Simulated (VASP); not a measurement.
# YbZn (Pm-3m) in VASP: a series of runs

The runs below take YbZn through single point, with LDA.

Program: VASP 6.6.1. These are calculated values, not measurements. Logs are shortened: lines on timing, memory, paths and dates and some standing lists are left out, and cuts for length are marked.

### Step 1. The cell of the first run

The structure is cubic, space group Pm-3m (No. 221). The conventional cell has a = 3.504 Å, b = 3.504 Å, c = 3.504 Å, α = 90.00°, β = 90.00°, γ = 90.00°. Yb (site symmetry m-3m) has 8 Zn at 3.03 Å and 6 Yb at 3.50 Å within 4.0 Å. Within 4.0 Å of Zn (site symmetry m-3m) lie 8 Yb at 3.03 Å and 6 Zn at 3.50 Å.

### Step 2. Single point, LDA

Input file INCAR:

```
SYSTEM = YbZn
  ALGO = Normal
  EDIFF = 1E-6
  ENCUT = 600
  GGA = CA
  GGA_COMPAT = .False.
  ISIF = 2
  ISMEAR = 0
  LASPH = .True.
  LCHARG = .True.
  LELF = .True.
  LMAXMIX = 6
  LREAL = .False.
  LVHAR = .True.
  LWAVE = .False.
  NBANDS = 25
  NELM = 200
  PREC = Accurate
  SIGMA = 0.15
```

Input file KPOINTS:

```
k-points
0
Gamma
  6 6 6
  0 0 0
```

Input file POSCAR:

```
YbZn
1.0
    3.5037609767      0.0000000000      0.0000000000
    0.0000000000      3.5037609767      0.0000000000
    0.0000000000      0.0000000000      3.5037609767
Yb Zn
1 1
Direct
    0.0000000000      0.0000000000      0.0000000000
    0.5000000000      0.5000000000      0.5000000000
```

Potentials or basis: VASP PAW PBE potentials, release 64 (Yb, Zn).

Launch:

```bash
$ cat potpaw_PBE.64/Yb/POTCAR potpaw_PBE.64/Zn/POTCAR > POTCAR
$ mpirun -np 1 vasp_std > vasp.out
```

OUTCAR:

```text
SYSTEM = YbZn
   EDIFF = 1E-6
   ENCUT = 600
   GGA = CA
   ISIF = 2
   ISMEAR = 0
   LASPH = .True.
   LREAL = .False.
   NELM = 200
   PREC = Accurate

 ion  position               nearest neighbor table
   1  0.000  0.000  0.000-   2 3.03   2 3.03   2 3.03   2 3.03   2 3.03   2 3.03   2 3.03   2 3.03

   2  0.500  0.500  0.500-   1 3.03   1 3.03   1 3.03   1 3.03   1 3.03   1 3.03   1 3.03   1 3.03

  LATTYP: Found a simple cubic cell.
 ALAT       =     3.5037609767

  Lattice vectors:

 A1 = (   3.5037609767,   0.0000000000,   0.0000000000)
 A2 = (   0.0000000000,   3.5037609767,   0.0000000000)
 A3 = (   0.0000000000,   0.0000000000,   3.5037609767)

Analysis of symmetry for initial positions (statically):
=====================================================================
 Subroutine PRICEL returns:
 Original cell was already a primitive cell.

 Routine SETGRP: Setting up the symmetry group for a
 simple cubic supercell.

 Subroutine GETGRP returns: Found 48 space group operations
 (whereof 48 operations were pure point group operations)
 out of a pool of 48 trial point group operations.

The static configuration has the point symmetry O_h .

Analysis of symmetry for dynamics (positions and initial velocities):
=====================================================================
 Subroutine PRICEL returns:
 Original cell was already a primitive cell.

 Routine SETGRP: Setting up the symmetry group for a
 simple cubic supercell.

 Subroutine GETGRP returns: Found 48 space group operations
 (whereof 48 operations were pure point group operations)
 out of a pool of 48 trial point group operations.

The dynamic configuration has the point symmetry O_h .

 Subroutine INISYM returns: Found 48 space group operations
 (whereof 48 operations are pure point group operations),
 and found     1 'primitive' translations

----------------------------------------------------------------------------------------

                                     Primitive cell

  volume of cell :      43.0134

  direct lattice vectors                    reciprocal lattice vectors
     3.503760977  0.000000000  0.000000000     0.285407597  0.000000000  0.000000000
     0.000000000  3.503760977  0.000000000     0.000000000  0.285407597  0.000000000
     0.000000000  0.000000000  3.503760977     0.000000000  0.000000000  0.285407597

  length of vectors
     3.503760977  3.503760977  3.503760977     0.285407597  0.285407597  0.285407597

  position of ions in fractional coordinates (direct lattice)
     0.000000000  0.000000000  0.000000000
     0.500000000  0.500000000  0.500000000

  ion indices of the primitive-cell ions
   primitive index   ion index
                 1           1
                 2           2

----------------------------------------------------------------------------------------

 KPOINTS: k-points

Automatic generation of k-mesh.
 Grid dimensions read from file:
 generate k-points for:    6    6    6

 Generating k-lattice:

  Cartesian coordinates                     Fractional coordinates (reciprocal lattice)
     0.047567933  0.000000000  0.000000000     0.166666667  0.000000000  0.000000000
     0.000000000  0.047567933  0.000000000     0.000000000  0.166666667  0.000000000
     0.000000000  0.000000000  0.047567933     0.000000000  0.000000000  0.166666667

  Length of vectors
     0.047567933  0.047567933  0.047567933

  Shift w.r.t. Gamma in fractional coordinates (k-lattice)
     0.000000000  0.000000000  0.000000000

 Subroutine IBZKPT returns following result:
 ===========================================

 Found     20 irreducible k-points:

 Following reciprocal coordinates:
            Coordinates               Weight
  0.000000  0.000000  0.000000      1.000000
  0.166667  0.000000  0.000000      6.000000
  0.333333  0.000000  0.000000      6.000000
  0.500000  0.000000  0.000000      3.000000
  0.166667  0.166667  0.000000     12.000000
  0.333333  0.166667  0.000000     24.000000
[... 12 lines left out ...]
  0.500000  0.500000  0.333333      6.000000
  0.500000  0.500000  0.500000      1.000000
   k-points           NKPTS =     20   k-points in BZ     NKDIM =     20   number of bands    NBANDS=     25
   number of dos      NEDOS =    301   number of ions     NIONS =      2
   total plane-waves  NPLWV =  21952
   dimension x,y,z NGX =    28 NGY =   28 NGZ =   28
   dimension x,y,z NGXF=    56 NGYF=   56 NGZF=   56
   ions per type =               1   1
   NGX,Y,Z   is equivalent  to a cutoff of  13.29, 13.29, 13.29 a.u.
   NGXF,Y,Z  is equivalent  to a cutoff of  26.57, 26.57, 26.57 a.u.
 SYSTEM =  YbZn
   PREC   = accura    normal or accurate (medium, high low for compatibility)
   ISTART =      0    job   : 0-new  1-cont  2-samecut
   ICHARG =      2    charge: 1-file 2-atom 10-const
   ISPIN  =      1    spin polarized calculation?
   LNONCOLLINEAR =      F non collinear calculations
   LSORBIT =      F    spin-orbit coupling
   LASPH  =      T    aspherical Exc in radial PAW
   ENCUT  =  600.0 eV  44.10 Ry    6.64 a.u.   7.00  7.00  7.00*2*pi/ulx,y,z
   NELM   =    200;   NELMIN=  2; NELMDL= -5     # of ELM steps
   EDIFF  = 0.1E-05   stopping-criterion for ELM
   LREAL  =      F    real-space projection
   EDIFFG = 0.1E-04   stopping-criterion for IOM
   NSW    =      0    number of steps for IOM
   IBRION =     -1    ionic relax: 0-MD 1-quasi-New 2-CG
   NFREE  =      0    steps in history (QN), initial steepest desc. (CG)
   ISIF   =      2    stress and relaxation
   ISYM   =      2    0-nonsym 1-usesym 2-fastsym
   POTIM  = 0.5000    time-step for ionic-motion
   TEBEG  =    0.0;   TEEND  =   0.0 temperature during run
   PSTRESS=    0.0 pullay stress
   NELECT =      36.0000    total number of electrons
   NUPDOWN=      -1.0000    fix difference up-down
   EMIN   =  10.00;   EMAX   =-10.00  energy-range for DOS
   EFERMI =   0.00;   METHOD = LEGACY
   ISMEAR =     0;   SIGMA  =   0.15  broadening in eV -4-tet -1-fermi 0-gaus
   EFERMI_NEDOS =   21; number of points for ismear=-14 and -15
   IALGO  =     38    algorithm
   IMIX   =      4    mixing-type and parameters
     AMIX     =   0.40;   BMIX     =  1.00
     AMIX_MAG =   1.60;   BMIX_MAG =  1.00
  volume/ion in A,a.u.               =      21.51       145.13
  Fermi-wavevector in a.u.,A,eV,Ry     =   1.542794  2.915457 32.384756  2.380212
  Thomas-Fermi vector in A             =   2.648548
   LORBIT       =      0    0 simple, 1 ext, 2 COOP (PROOUT), +10 PAW based schemes
   GGA     = CA    functional components
   LHFCALC =     F    Hartree Fock is set to
   AEXX    =    0.0000 exact exchange contribution
   IVDW    =     0    specifies the selected vdW correction
   LEPSILON=     F    determine dielectric tensor
   LRPA    =     F    only Hartree local field effects (RPA)
 non-spin polarized calculation
 Gauss-broadening in eV      SIGMA  =   0.15
  energy-cutoff  :      600.00
  volume of cell :       43.01
 maximum number of plane-waves:      1472
 NGX is ok and might be reduce to    28
   NGX = 13   NGY = 13   NGZ = 13

 number of electron      36.0000035 magnetization

 Free energy of the ion-electron system (eV)
  ---------------------------------------------------
  ext. energy  EPLUGINS =         0.00000000
  ---------------------------------------------------
  free energy    TOTEN  =        -6.76963959 eV

  energy without entropy =       -6.75410896  energy(sigma->0) =       -6.76187427

 E-fermi :   2.1096     XC(G=0): -11.3206

 val. band max:        2.0364190606   @ k =   0.5000   0.5000   0.1667
 cond. band min:       2.2491260192   @ k =   0.3333   0.3333   0.1667
 fundamental gap:      0.2127069586
 Fermi energy:         2.1095925464

 k-point     1 :       0.0000    0.0000    0.0000
  band No.  band energies     occupation
      1     -49.0784      2.00000
      2     -21.4553      2.00000
      3     -21.4553      2.00000
      4     -21.4553      2.00000
      5      -5.3933      2.00000
      6      -5.2136      2.00000
[... 17 lines left out ...]
     24       8.2748      0.00000
     25       8.2748      0.00000

 k-point     2 :       0.1667    0.0000    0.0000
  band No.  band energies     occupation
      1     -49.0752      2.00000
      2     -21.5455      2.00000
      3     -21.4478      2.00000
      4     -21.4478      2.00000
      5      -5.1986      2.00000
      6      -5.1687      2.00000
[... 17 lines left out ...]
     24       9.7314      0.00000
     25       9.7314      0.00000

 k-point     3 :       0.3333    0.0000    0.0000
  band No.  band energies     occupation
      1     -49.0687      2.00000
      2     -21.7203      2.00000
      3     -21.4327      2.00000
      4     -21.4327      2.00000
      5      -5.1687      2.00000
      6      -5.0738      2.00000
[... 17 lines left out ...]
     24      11.5311      0.00000
     25      11.6905      0.00000

 k-point     4 :       0.5000    0.0000    0.0000
  band No.  band energies     occupation
      1     -49.0655      2.00000
      2     -21.8052      2.00000
      3     -21.4251      2.00000
      4     -21.4251      2.00000
      5      -5.1537      2.00000
      6      -5.0360      2.00000
[... 17 lines left out ...]
     24      10.7749      0.00000
     25      12.3387      0.00000

 k-point     5 :       0.1667    0.1667    0.0000
  band No.  band energies     occupation
      1     -49.0720      2.00000
      2     -21.5420      2.00000
      3     -21.5305      2.00000
      4     -21.4401      2.00000
      5      -5.1740      2.00000
      6      -5.1267      2.00000
[... 17 lines left out ...]
     24       8.8566      0.00000
     25      10.8910      0.00000

 k-point     6 :       0.3333    0.1667    0.0000
  band No.  band energies     occupation
      1     -49.0656      2.00000
      2     -21.7082      2.00000
      3     -21.5176      2.00000
      4     -21.4248      2.00000
      5      -5.1476      2.00000
      6      -5.0863      2.00000
[... 17 lines left out ...]
     24       9.8314      0.00000
     25      12.2939      0.00000
[... 281 lines left out ...]
 k-point    17 :       0.3333    0.3333    0.3333
  band No.  band energies     occupation
      1     -49.0499      2.00000
      2     -21.6582      2.00000
      3     -21.6481      2.00000
      4     -21.6481      2.00000
      5      -5.1417      2.00000
      6      -5.0849      2.00000
[... 17 lines left out ...]
     24      11.3997      0.00000
     25      11.4168      0.00000

 k-point    18 :       0.5000    0.3333    0.3333
  band No.  band energies     occupation
      1     -49.0468      2.00000
      2     -21.7296      2.00000
      3     -21.6435      2.00000
      4     -21.6382      2.00000
      5      -5.1480      2.00000
      6      -5.0915      2.00000
[... 17 lines left out ...]
     24      10.2075      0.00000
     25      12.3852      0.00000

 k-point    19 :       0.5000    0.5000    0.3333
  band No.  band energies     occupation
      1     -49.0437      2.00000
      2     -21.7182      2.00000
      3     -21.7182      2.00000
      4     -21.6308      2.00000
      5      -5.1330      2.00000
      6      -5.0993      2.00000
[... 17 lines left out ...]
     24      10.1682      0.00000
     25      10.5425      0.00000

 k-point    20 :       0.5000    0.5000    0.5000
  band No.  band energies     occupation
      1     -49.0406      2.00000
      2     -21.7076      2.00000
      3     -21.7076      2.00000
      4     -21.7076      2.00000
      5      -5.1020      2.00000
      6      -5.1020      2.00000
[... 17 lines left out ...]
     24      10.2196      0.00000
     25      10.2252      0.00000

------------------------ aborting loop because EDIFF is reached ----------------------------------------

  FORCE on cell =-STRESS in cart. coord.  units (eV):
  Direction    XX          YY          ZZ          XY          YZ          ZX
  --------------------------------------------------------------------------------------
  -------------------------------------------------------------------------------------
  Total       -0.5928796     -0.5928796     -0.5928796      0.0000000      0.0000000     -0.0000000
  in kB      -22.0837922    -22.0837922    -22.0837922      0.0000000      0.0000000     -0.0000000
  external PRESSURE =     -22.0837922 kB  Pullay stress =       0.0000000 kB

 VOLUME and BASIS-vectors are now :
 -----------------------------------------------------------------------------
  energy-cutoff  :      600.00
  volume of cell :       43.01
      direct lattice vectors                 reciprocal lattice vectors
     3.503760977  0.000000000  0.000000000     0.285407597  0.000000000  0.000000000
     0.000000000  3.503760977  0.000000000     0.000000000  0.285407597  0.000000000
     0.000000000  0.000000000  3.503760977     0.000000000  0.000000000  0.285407597

 POSITION                                       TOTAL-FORCE (eV/Angst)
 -----------------------------------------------------------------------------------
      0.00000      0.00000      0.00000         0.000000      0.000000      0.000000
      1.75188      1.75188      1.75188         0.000000      0.000000      0.000000
 -----------------------------------------------------------------------------------
    total drift:                               -0.000000      0.000000      0.000000

  FREE ENERGIE OF THE ION-ELECTRON SYSTEM (eV)
  ---------------------------------------------------
  free  energy   TOTEN  =        -6.7696395923 eV

  energy  without entropy=       -6.7541089574  energy(sigma->0) =       -6.76187427
```

Wall time 46 s (1 thread of Intel Xeon 8259CL, shared host); peak memory 0.17 GiB.

What came out:

```yaml
Free_energy: -6.7696 eV
Pressure: -2.2 GPa
Band_gap_on_the_k_mesh: zero (bands 18 and 19 overlap by 1.25 eV)
```

Levels at points of the mesh, in eV from the Fermi level:
```csv
k point,band 14,band 15,band 16,band 17,band 18,band 19,band 20,band 21,band 22,band 23
"(0.00, 0.00, 0.00)",-0.42,-0.42,-0.42,-0.37,0.89,0.89,5.19,5.19,5.19,6.17
"(0.50, 0.00, 0.00)",-0.41,-0.41,-0.38,-0.33,-0.33,1.49,2.35,2.35,6.36,7.54
"(0.50, 0.50, 0.00)",-0.42,-0.42,-0.35,-0.32,0.24,0.24,0.57,4.22,4.22,7.82
"(0.50, 0.50, 0.50)",-0.41,-0.41,-0.41,-0.36,-0.36,-0.36,0.52,5.81,5.81,5.81
```

Caveat: the PAW data sets were made with another functional, which shifts forces and pressure a little; spin-orbit coupling is left out, which moves the levels of the heavy elements. Spin polarisation is off, so any magnetic state and its effect on volume and gap are missing.

### Step 3. Single point, LDA

This run uses another cell than the first one, of 22.10 Å³/atom.

Input file INCAR:

```
  PREC = Accurate
  ENCUT = 600
  EDIFF = 1E-6
  ISMEAR = 0
  SIGMA = 0.15
  LREAL = F
  LASPH = T
  NELM = 200
  ALGO = Normal
  ISIF = 2
  LWAVE = F
  LCHARG = T
  GGA = CA
  LELF = T
  LVHAR = T
  NBANDS = 25
  GGA_COMPAT = F
  LMAXMIX = 6
```

Input file KPOINTS:

```
regular mesh
0
Gamma
  6 6 6
```

Input file POSCAR:

```
YbZn
1.0
    3.5359073685      0.0000000000      0.0000000000
    0.0000000000      3.5359073685      0.0000000000
    0.0000000000      0.0000000000      3.5359073685
Yb Zn
1 1
Direct
    0.0000000000      0.0000000000      0.0000000000
    0.5000000000      0.5000000000      0.5000000000
```

Potentials or basis: VASP PAW PBE potentials, release 64 (Yb, Zn).

Launch:

```bash
$ cat potpaw_PBE.64/Yb/POTCAR potpaw_PBE.64/Zn/POTCAR > POTCAR
$ mpirun -np 1 vasp_std > vasp.out
```

It took 49 s on 1 thread of Intel Xeon 8259CL, shared host; peak memory 0.17 GiB.

Results (log left out):

- Free energy: -6.7449 eV
- Pressure: -3.1 GPa
- Band gap on the k mesh: zero (bands 18 and 19 overlap by 1.27 eV)

Levels at points of the mesh, in eV from the Fermi level:
| k point | band 14 | band 15 | band 16 | band 17 | band 18 | band 19 | band 20 | band 21 | band 22 | band 23 |
| --- | --- | --- | --- | --- | --- | --- | --- | --- | --- | --- |
| (0.00, 0.00, 0.00) | -0.41 | -0.41 | -0.41 | -0.37 | 0.92 | 0.92 | 5.06 | 5.06 | 5.06 | 6.06 |
| (0.50, 0.00, 0.00) | -0.40 | -0.40 | -0.38 | -0.32 | -0.32 | 1.52 | 2.34 | 2.34 | 6.25 | 7.38 |
| (0.50, 0.50, 0.00) | -0.41 | -0.41 | -0.34 | -0.31 | 0.21 | 0.21 | 0.55 | 4.17 | 4.17 | 7.66 |
| (0.50, 0.50, 0.50) | -0.40 | -0.40 | -0.40 | -0.36 | -0.36 | -0.36 | 0.45 | 5.63 | 5.63 | 5.63 |

Caveat: the cell stands under tension; the PAW data sets were made with another functional, which shifts forces and pressure a little; spin-orbit coupling is left out, which moves the levels of the heavy elements.

### Step 4. Single point, LDA

This run uses another cell than the first one, of 22.70 Å³/atom.

Input file INCAR:

```
SYSTEM = YbZn
  PREC = Accurate
  ENCUT = 600
  EDIFF = 1E-6
  ISMEAR = 0
  SIGMA = 0.15
  LREAL = .FALSE.
  LASPH = .TRUE.
  NELM = 200
  ALGO = Normal
  ISIF = 2
  LWAVE = .FALSE.
  LCHARG = .FALSE.
  GGA = CA
  NBANDS = 25
  GGA_COMPAT = .FALSE.
  LMAXMIX = 6
```

Input file KPOINTS:

```
regular mesh
0
G
  6 6 6
  0 0 0
```

Input file POSCAR:

```
YbZn
1.0
    3.5674796406      0.0000000000      0.0000000000
    0.0000000000      3.5674796406      0.0000000000
    0.0000000000      0.0000000000      3.5674796406
Yb Zn
1 1
Direct
    0.0000000000      0.0000000000      0.0000000000
    0.5000000000      0.5000000000      0.5000000000
```

Launch:

```bash
$ cat potpaw_PBE.64/Yb/POTCAR potpaw_PBE.64/Zn/POTCAR > POTCAR
$ mpirun -np 1 vasp_std > vasp.out
```

It took 50 s on 1 thread of Intel Xeon 8259CL, shared host; peak memory 0.18 GiB.

Results (log left out):

* Free energy: -6.7118 eV
* Pressure: -5.4 GPa
* Band gap on the k mesh: zero (bands 18 and 19 overlap by 1.30 eV)

Levels at points of the mesh, in eV from the Fermi level:
```tsv
k point	band 16	band 17	band 18	band 19	band 20	band 21
(0.00, 0.00, 0.00)	-0.41	-0.36	0.95	0.95	4.95	4.95
(0.50, 0.00, 0.00)	-0.37	-0.32	-0.32	1.54	2.33	2.33
(0.50, 0.50, 0.00)	-0.34	-0.31	0.18	0.18	0.53	4.12
(0.50, 0.50, 0.50)	-0.40	-0.35	-0.35	-0.35	0.39	5.47
```

Caveat: the cell stands under tension; the PAW data sets were made with another functional, which shifts forces and pressure a little; spin-orbit coupling is left out, which moves the levels of the heavy elements.

(Part 1 of 2 ends here.)

The gap in the log of VASP goes by the Fermi energy; the results here count the filled bands.